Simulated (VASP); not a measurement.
# SrFeO3 (Pm-3m) in VASP: notebook

The runs below take SrFeO3 through single point, with PBEsol+U.

Program: VASP 6.6.1. These are calculated values, not measurements. Logs are shortened: lines on timing, memory, paths and dates and some standing lists are left out, and cuts for length are marked.

## 1. The cell of the first run

Symmetry: Pm-3m, No. 221, cubic system. The conventional cell has a = 3.829 Å, b = 3.829 Å, c = 3.829 Å, α = 90.00°, β = 90.00°, γ = 90.00°. Sr (site symmetry m-3m) has 12 O at 2.71 Å and 8 Fe at 3.32 Å within 3.6 Å. Fe (site symmetry m-3m) has 6 O at 1.91 Å within 2.5 Å. Within 2.5 Å of O (site symmetry 4/mmm) lie 2 Fe at 1.91 Å.

## 2. Single point, PBEsol+U, collinear spin, ferromagnetic start

INCAR reads:

```
PREC = Accurate
ENCUT = 520
EDIFF = 1E-6
ISMEAR = -1
SIGMA = 0.1
LREAL = False
LASPH = True
NELM = 150
ALGO = Normal
ISIF = 2
LWAVE = False
LCHARG = False
ISPIN = 2
MAGMOM = 0 3.5 0 0 0
LORBIT = 11
LMAXMIX = 4
LDAU = True
LDAUTYPE = 2
LDAUL = -1 2 -1
LDAUU = 0 2 0
LDAUJ = 0 0 0
LDAUPRINT = 1
GGA = PS
NBANDS = 30
```

KPOINTS reads:

```
regular mesh
0
Gamma
  6 6 6
```

POSCAR reads:

```
SrFeO3
1.0
    3.8288100000      0.0000000000      0.0000000000
    0.0000000000      3.8288100000      0.0000000000
    0.0000000000      0.0000000000      3.8288100000
Sr Fe O
1 1 3
Direct
    0.0000000000      0.0000000000      0.0000000000
    0.5000000000      0.5000000000      0.5000000000
    0.0000000000      0.5000000000      0.5000000000
    0.5000000000      0.0000000000      0.5000000000
    0.5000000000      0.5000000000      0.0000000000
```

Potentials or basis: VASP PAW PBE potentials, release 64 (Sr_sv, Fe, O).

Run with:

```
$ cat potpaw_PBE.64/Sr_sv/POTCAR potpaw_PBE.64/Fe/POTCAR potpaw_PBE.64/O/POTCAR > POTCAR
$ mpirun -np 1 vasp_std > vasp.out
```

OUTCAR:

```text
PREC = Accurate
   ENCUT = 520
   EDIFF = 1E-6
   ISMEAR = -1
   LREAL = False
   LASPH = True
   NELM = 150
   ISIF = 2
   ISPIN = 2
   LORBIT = 11
   GGA = PS

 ion  position               nearest neighbor table
   1  0.000  0.000  0.000-   3 2.71   4 2.71   5 2.71   3 2.71   4 2.71   3 2.71   5 2.71   3 2.71
                             4 2.71   5 2.71   4 2.71   5 2.71   2 3.32   2 3.32   2 3.32   2 3.32
   2  0.500  0.500  0.500-   3 1.91   4 1.91   5 1.91   5 1.91   4 1.91   3 1.91   1 3.32   1 3.32
                             1 3.32   1 3.32   1 3.32   1 3.32   1 3.32   1 3.32
   3  0.000  0.500  0.500-   2 1.91   2 1.91   1 2.71   1 2.71   1 2.71   1 2.71
   4  0.500  0.000  0.500-   2 1.91   2 1.91   1 2.71   1 2.71   1 2.71   1 2.71
   5  0.500  0.500  0.000-   2 1.91   2 1.91   1 2.71   1 2.71   1 2.71   1 2.71

  LATTYP: Found a simple cubic cell.
 ALAT       =     3.8288100000

  Lattice vectors:

 A1 = (   3.8288100000,   0.0000000000,   0.0000000000)
 A2 = (   0.0000000000,   3.8288100000,   0.0000000000)
 A3 = (   0.0000000000,   0.0000000000,   3.8288100000)

Analysis of symmetry for initial positions (statically):
=====================================================================
 Subroutine PRICEL returns:
 Original cell was already a primitive cell.

 Routine SETGRP: Setting up the symmetry group for a
 simple cubic supercell.

 Subroutine GETGRP returns: Found 48 space group operations
 (whereof 48 operations were pure point group operations)
 out of a pool of 48 trial point group operations.

The static configuration has the point symmetry O_h .

Analysis of symmetry for dynamics (positions and initial velocities):
=====================================================================
 Subroutine PRICEL returns:
 Original cell was already a primitive cell.

 Routine SETGRP: Setting up the symmetry group for a
 simple cubic supercell.

 Subroutine GETGRP returns: Found 48 space group operations
 (whereof 48 operations were pure point group operations)
 out of a pool of 48 trial point group operations.

The dynamic configuration has the point symmetry O_h .

Analysis of structural, dynamic, and magnetic symmetry:
=====================================================================
 Subroutine PRICEL returns:
 Original cell was already a primitive cell.

 Routine SETGRP: Setting up the symmetry group for a
 simple cubic supercell.

 Subroutine GETGRP returns: Found 48 space group operations
 (whereof 48 operations were pure point group operations)
 out of a pool of 48 trial point group operations.

The overall configuration has the point symmetry O_h .

 Subroutine INISYM returns: Found 48 space group operations
 (whereof 48 operations are pure point group operations),
 and found     1 'primitive' translations

----------------------------------------------------------------------------------------

                                     Primitive cell

  volume of cell :      56.1295

  direct lattice vectors                    reciprocal lattice vectors
     3.828810000  0.000000000  0.000000000     0.261177755  0.000000000  0.000000000
     0.000000000  3.828810000  0.000000000     0.000000000  0.261177755  0.000000000
     0.000000000  0.000000000  3.828810000     0.000000000  0.000000000  0.261177755

  length of vectors
     3.828810000  3.828810000  3.828810000     0.261177755  0.261177755  0.261177755

  position of ions in fractional coordinates (direct lattice)
     0.000000000  0.000000000  0.000000000
     0.500000000  0.500000000  0.500000000
     0.000000000  0.500000000  0.500000000
     0.500000000  0.000000000  0.500000000
     0.500000000  0.500000000  0.000000000

[... 91 lines left out ...]
   IALGO  =     38    algorithm
   IMIX   =      4    mixing-type and parameters
     AMIX     =   0.40;   BMIX     =  1.00
     AMIX_MAG =   1.60;   BMIX_MAG =  1.00
  volume/ion in A,a.u.               =      11.23        75.76
  Fermi-wavevector in a.u.,A,eV,Ry     =   1.411817  2.667948 27.119517  1.993228
  Thomas-Fermi vector in A             =   2.533630
   LORBIT       =     11    0 simple, 1 ext, 2 COOP (PROOUT), +10 PAW based schemes
 LDA+U is selected, type is set to LDAUTYPE =  2
   angular momentum for each species LDAUL =    -1    2   -1
   U (eV)           for each species LDAUU =   0.0  2.0  0.0
   J (eV)           for each species LDAUJ =   0.0  0.0  0.0
   GGA     = PS    functional components
   LHFCALC =     F    Hartree Fock is set to
   AEXX    =    0.0000 exact exchange contribution
   IVDW    =     0    specifies the selected vdW correction
   LEPSILON=     F    determine dielectric tensor
   LRPA    =     F    only Hartree local field effects (RPA)
 spin polarized calculation
  energy-cutoff  :      520.00
  volume of cell :       56.13
 maximum number of plane-waves:      1532
   NGX = 15   NGY = 15   NGZ = 15

atom =   2  type =  2  l = 2

 onsite density matrix

spin component  1

  0.9823 -0.0000 -0.0000 -0.0000 -0.0000
 -0.0000  0.9823 -0.0000 -0.0000 -0.0000
 -0.0000 -0.0000  0.8583  0.0000 -0.0000
 -0.0000 -0.0000  0.0000  0.9823  0.0000
 -0.0000 -0.0000 -0.0000  0.0000  0.8583

spin component  2

  0.2147  0.0000 -0.0000  0.0000  0.0000
  0.0000  0.2147  0.0000 -0.0000  0.0000
 -0.0000  0.0000  0.3526 -0.0000  0.0000
  0.0000 -0.0000 -0.0000  0.2147 -0.0000
  0.0000  0.0000  0.0000 -0.0000  0.3526

 occupancies and eigenvectors

  o =  0.2147  v =  0.0000  0.0000  0.0000  0.0000  0.0000  1.0000  0.0000  0.0000  0.0000  0.0000      0.0000  0.0000  0.0000  0.0000  0.0000  0.0000  0.0000  0.0000  0.0000  0.0000
  o =  0.2147  v =  0.0000  0.0000  0.0000  0.0000  0.0000  0.0000 -0.0019  0.0000  1.0000 -0.0000      0.0000  0.0000  0.0000  0.0000  0.0000  0.0000  0.0000  0.0000  0.0000  0.0000
  o =  0.2147  v =  0.0000  0.0000  0.0000  0.0000  0.0000  0.0000 -1.0000  0.0000 -0.0019  0.0000      0.0000  0.0000  0.0000  0.0000  0.0000  0.0000  0.0000  0.0000  0.0000  0.0000
  o =  0.3526  v =  0.0000  0.0000  0.0000  0.0000  0.0000  0.0000  0.0000 -0.0055  0.0000  1.0000      0.0000  0.0000  0.0000  0.0000  0.0000  0.0000  0.0000  0.0000  0.0000  0.0000
  o =  0.3526  v =  0.0000  0.0000  0.0000  0.0000  0.0000  0.0000  0.0000  1.0000 -0.0000  0.0055      0.0000  0.0000  0.0000  0.0000  0.0000  0.0000  0.0000  0.0000  0.0000  0.0000
  o =  0.8583  v =  0.0000 -0.0000 -0.9863 -0.0000  0.1647  0.0000  0.0000  0.0000  0.0000  0.0000      0.0000  0.0000  0.0000  0.0000  0.0000  0.0000  0.0000  0.0000  0.0000  0.0000
  o =  0.8583  v =  0.0000  0.0000  0.1647  0.0000  0.9863  0.0000  0.0000  0.0000  0.0000  0.0000      0.0000  0.0000  0.0000  0.0000  0.0000  0.0000  0.0000  0.0000  0.0000  0.0000
  o =  0.9823  v =  0.0000 -0.9993  0.0000 -0.0384  0.0000  0.0000  0.0000  0.0000  0.0000  0.0000      0.0000  0.0000  0.0000  0.0000  0.0000  0.0000  0.0000  0.0000  0.0000  0.0000
  o =  0.9823  v =  1.0000  0.0000  0.0000  0.0000  0.0000  0.0000  0.0000  0.0000  0.0000  0.0000      0.0000  0.0000  0.0000  0.0000  0.0000  0.0000  0.0000  0.0000  0.0000  0.0000
  o =  0.9823  v =  0.0000 -0.0384 -0.0000  0.9993 -0.0000  0.0000  0.0000  0.0000  0.0000  0.0000      0.0000  0.0000  0.0000  0.0000  0.0000  0.0000  0.0000  0.0000  0.0000  0.0000

 number of electron      35.9999968 magnetization       3.9300040

 Free energy of the ion-electron system (eV)
  ---------------------------------------------------
  ext. energy  EPLUGINS =         0.00000000
  ---------------------------------------------------
  free energy    TOTEN  =       -35.27738248 eV

  energy without entropy =      -35.24434199  energy(sigma->0) =      -35.26086224

 E-fermi :   3.4855     XC(G=0): -11.7368

 val. band max:        3.4752448022   @ k =   0.3333   0.0000   0.0000
 cond. band min:       3.4933679149   @ k =   0.5000   0.0000   0.0000
 fundamental gap:      0.0181231127
 Fermi energy:         3.4855300642

 spin component 1

 k-point     1 :       0.0000    0.0000    0.0000
  band No.  band energies     occupation
      1     -29.1404      1.00000
      2     -15.0541      1.00000
      3     -13.5937      1.00000
      4     -13.5937      1.00000
      5     -11.1882      1.00000
      6     -11.1882      1.00000
[... 649 lines left out ...]
     29      17.9717      0.00000
     30      17.9717      0.00000
 Fermi energy:         3.4855300642

 spin component 2

 k-point     1 :       0.0000    0.0000    0.0000
  band No.  band energies     occupation
      1     -29.1319      1.00000
      2     -14.7737      1.00000
      3     -13.1697      1.00000
      4     -13.1697      1.00000
      5     -11.1747      1.00000
      6     -11.1747      1.00000
[... 649 lines left out ...]
     29      18.2123      0.00000
     30      18.2123      0.00000

------------------------ aborting loop because EDIFF is reached ----------------------------------------

  FORCE on cell =-STRESS in cart. coord.  units (eV):
  Direction    XX          YY          ZZ          XY          YZ          ZX
  --------------------------------------------------------------------------------------
  -------------------------------------------------------------------------------------
  Total       -0.4294843     -0.4294843     -0.4294843      0.0000000      0.0000000     -0.0000000
  in kB      -12.2593215    -12.2593215    -12.2593215      0.0000000      0.0000000     -0.0000000
  external PRESSURE =     -12.2593215 kB  Pullay stress =       0.0000000 kB

 VOLUME and BASIS-vectors are now :
 -----------------------------------------------------------------------------
  energy-cutoff  :      520.00
  volume of cell :       56.13
      direct lattice vectors                 reciprocal lattice vectors
     3.828810000  0.000000000  0.000000000     0.261177755  0.000000000  0.000000000
     0.000000000  3.828810000  0.000000000     0.000000000  0.261177755  0.000000000
     0.000000000  0.000000000  3.828810000     0.000000000  0.000000000  0.261177755

 POSITION                                       TOTAL-FORCE (eV/Angst)
 -----------------------------------------------------------------------------------
      0.00000      0.00000      0.00000         0.000000      0.000000      0.000000
      1.91440      1.91440      1.91440         0.000000      0.000000      0.000000
      0.00000      1.91440      1.91440         0.000000      0.000000      0.000000
      1.91440      0.00000      1.91440         0.000000      0.000000      0.000000
      1.91440      1.91440      0.00000         0.000000      0.000000      0.000000
 -----------------------------------------------------------------------------------
    total drift:                                0.000000      0.000000      0.000000

  FREE ENERGIE OF THE ION-ELECTRON SYSTEM (eV)
  ---------------------------------------------------
  free  energy   TOTEN  =       -35.2773824832 eV

  energy  without entropy=      -35.2443419910  energy(sigma->0) =      -35.26086224

 total charge

# of ion       s       p       d       tot
------------------------------------------
    1        1.999   5.768   0.221   7.989
    2        0.441   0.720   5.981   7.143
    3        1.563   3.418   0.000   4.982
    4        1.563   3.418   0.000   4.982
    5        1.563   3.418   0.000   4.982
--------------------------------------------------
tot          7.131  16.743   6.202  30.076

 magnetization (x)

# of ion       s       p       d       tot
------------------------------------------
    1        0.001   0.004   0.005   0.010
    2        0.020   0.023   3.314   3.358
    3        0.012   0.124   0.000   0.136
    4        0.012   0.124   0.000   0.136
    5        0.012   0.124   0.000   0.136
--------------------------------------------------
tot          0.057   0.400   3.319   3.776
```

It took 2.2 min on 1 thread of Intel Xeon 8259CL, shared host; peak memory 0.21 GiB.

What came out:

* Free energy: -35.2774 eV
* Pressure: -1.2 GPa
* Net moment: 3.93 μB per cell
* Site moments: Sr +0.01; Fe +3.36; O +0.14 μB
* Valence electrons inside the program's atomic spheres: Sr 7.99; Fe 7.14; O 4.98

Levels at points of the mesh, in eV from the Fermi level:
Spin up:
| k point | band 17 | band 18 | band 19 | band 20 | band 21 | band 22 | band 23 | band 24 |
| --- | --- | --- | --- | --- | --- | --- | --- | --- |
| (0.00, 0.00, 0.00) | -1.74 | -1.74 | -0.98 | -0.98 | -0.98 | 5.18 | 5.18 | 6.19 |
| (0.50, 0.00, 0.00) | -1.52 | -1.52 | -1.12 | -1.12 | -0.03 | 7.18 | 7.42 | 8.11 |
| (0.50, 0.50, 0.00) | -1.74 | -1.53 | -1.53 | -0.63 | 2.28 | 7.96 | 8.17 | 9.58 |
| (0.50, 0.50, 0.50) | -0.54 | -0.54 | -0.54 | 2.29 | 2.29 | 6.83 | 6.83 | 6.83 |
Spin down:
```csv
k point,band 12,band 13,band 14,band 15,band 16,band 17,band 18,band 19,band 20,band 21
"(0.00, 0.00, 0.00)",-1.39,-1.39,-0.72,-0.72,-0.72,-0.06,-0.06,-0.06,0.88,0.88
"(0.50, 0.00, 0.00)",-2.75,-2.75,-2.30,-1.26,-1.26,0.01,0.89,1.59,1.59,2.86
"(0.50, 0.50, 0.00)",-3.28,-3.28,-1.81,-1.81,-0.25,1.52,1.52,1.68,1.71,4.75
"(0.50, 0.50, 0.50)",-4.04,-4.04,-0.15,-0.15,-0.15,1.90,1.90,1.90,4.76,4.76
```

Eigenvalues of the final occupation matrices:
```
    site  spin  trace               eigenvalues
site 2 d     1   4.66  0.86 0.86 0.98 0.98 0.98
site 2 d     2   1.35  0.21 0.21 0.21 0.35 0.35
```

Caveat: the PAW data sets were made with another functional, which shifts forces and pressure a little; a cell with one magnetic atom can't hold antiferromagnetic order, which such compounds often take. The state reached can hang on the start; a lower one may exist.

## 3. Single point, PBEsol+U, collinear spin, ferromagnetic start

INCAR reads:

```
SYSTEM = SrFeO3
PREC = Accurate
ENCUT = 520
EDIFF = 1E-6
ISMEAR = -1
SIGMA = 0.1
LREAL = .False.
LASPH = .True.
NELM = 150
ALGO = Normal
ISIF = 2
LWAVE = .False.
LCHARG = .True.
ISPIN = 2
MAGMOM = 0 3.5 0 0 0
LORBIT = 11
LMAXMIX = 4
LDAU = .True.
LDAUTYPE = 2
LDAUL = -1 2 -1
LDAUU = 0 4 0
LDAUJ = 0 0 0
LDAUPRINT = 1
GGA = PS
LELF = .True.
LVHAR = .True.
NBANDS = 30
```

KPOINTS reads:

```
regular mesh
0
Gamma
  6 6 6
  0 0 0
```

POSCAR is that of step 2.

Potentials or basis: VASP PAW PBE potentials, release 64 (Sr_sv, Fe, O).

Run with:

```
$ cat potpaw_PBE.64/Sr_sv/POTCAR potpaw_PBE.64/Fe/POTCAR potpaw_PBE.64/O/POTCAR > POTCAR
$ mpirun -np 1 vasp_std > vasp.out
```

Run time: 2.3 min. Hardware: 1 thread of Intel Xeon 8259CL, shared host; peak memory 0.21 GiB.

Results (log left out):

| Item | Value |
| --- | --- |
| Free energy | -34.1512 eV |
| Pressure | 0.5 GPa |
| Net moment | 4.11 μB per cell |
| Site moments | Sr +0.01; Fe +3.72; O +0.09 μB |
| Valence electrons inside the program's atomic spheres | Sr 7.99; Fe 7.12; O 4.99 |

Levels at points of the mesh, in eV from the Fermi level:
Spin up:
```csv
k point,band 18,band 19,band 20,band 21,band 22,band 23
"(0.00, 0.00, 0.00)",-1.50,-0.75,-0.75,-0.75,5.39,5.39
"(0.50, 0.00, 0.00)",-1.29,-1.14,-1.14,-0.53,7.41,7.64
"(0.50, 0.50, 0.00)",-1.62,-1.62,-0.38,1.84,8.17,8.38
"(0.50, 0.50, 0.50)",-0.28,-0.28,1.86,1.86,7.02,7.02
```
Spin down:
| k point | band 12 | band 13 | band 14 | band 15 | band 16 | band 17 | band 18 | band 19 | band 20 | band 21 |
| --- | --- | --- | --- | --- | --- | --- | --- | --- | --- | --- |
| (0.00, 0.00, 0.00) | -1.22 | -1.22 | -0.56 | -0.56 | -0.56 | 0.70 | 0.70 | 0.70 | 1.25 | 1.25 |
| (0.50, 0.00, 0.00) | -2.42 | -2.42 | -2.13 | -1.10 | -1.10 | 0.79 | 1.26 | 2.24 | 2.24 | 3.17 |
| (0.50, 0.50, 0.00) | -2.97 | -2.97 | -1.64 | -1.64 | -0.08 | 2.05 | 2.19 | 2.19 | 2.39 | 5.05 |
| (0.50, 0.50, 0.50) | -3.73 | -3.73 | 0.02 | 0.02 | 0.02 | 2.59 | 2.59 | 2.59 | 5.06 | 5.06 |

Eigenvalues of the final occupation matrices:
| site | spin | trace | eigenvalues |
| --- | --- | --- | --- |
| site 2 d | 1 | 4.82 | 0.92 0.92 0.99 0.99 0.99 |
| site 2 d | 2 | 1.15 | 0.16 0.16 0.16 0.34 0.34 |

Caveat: the PAW data sets were made with another functional, which shifts forces and pressure a little; a cell with one magnetic atom can't hold antiferromagnetic order, which such compounds often take. The state reached can hang on the start; a lower one may exist.

(Part 1 of 2 ends here.)
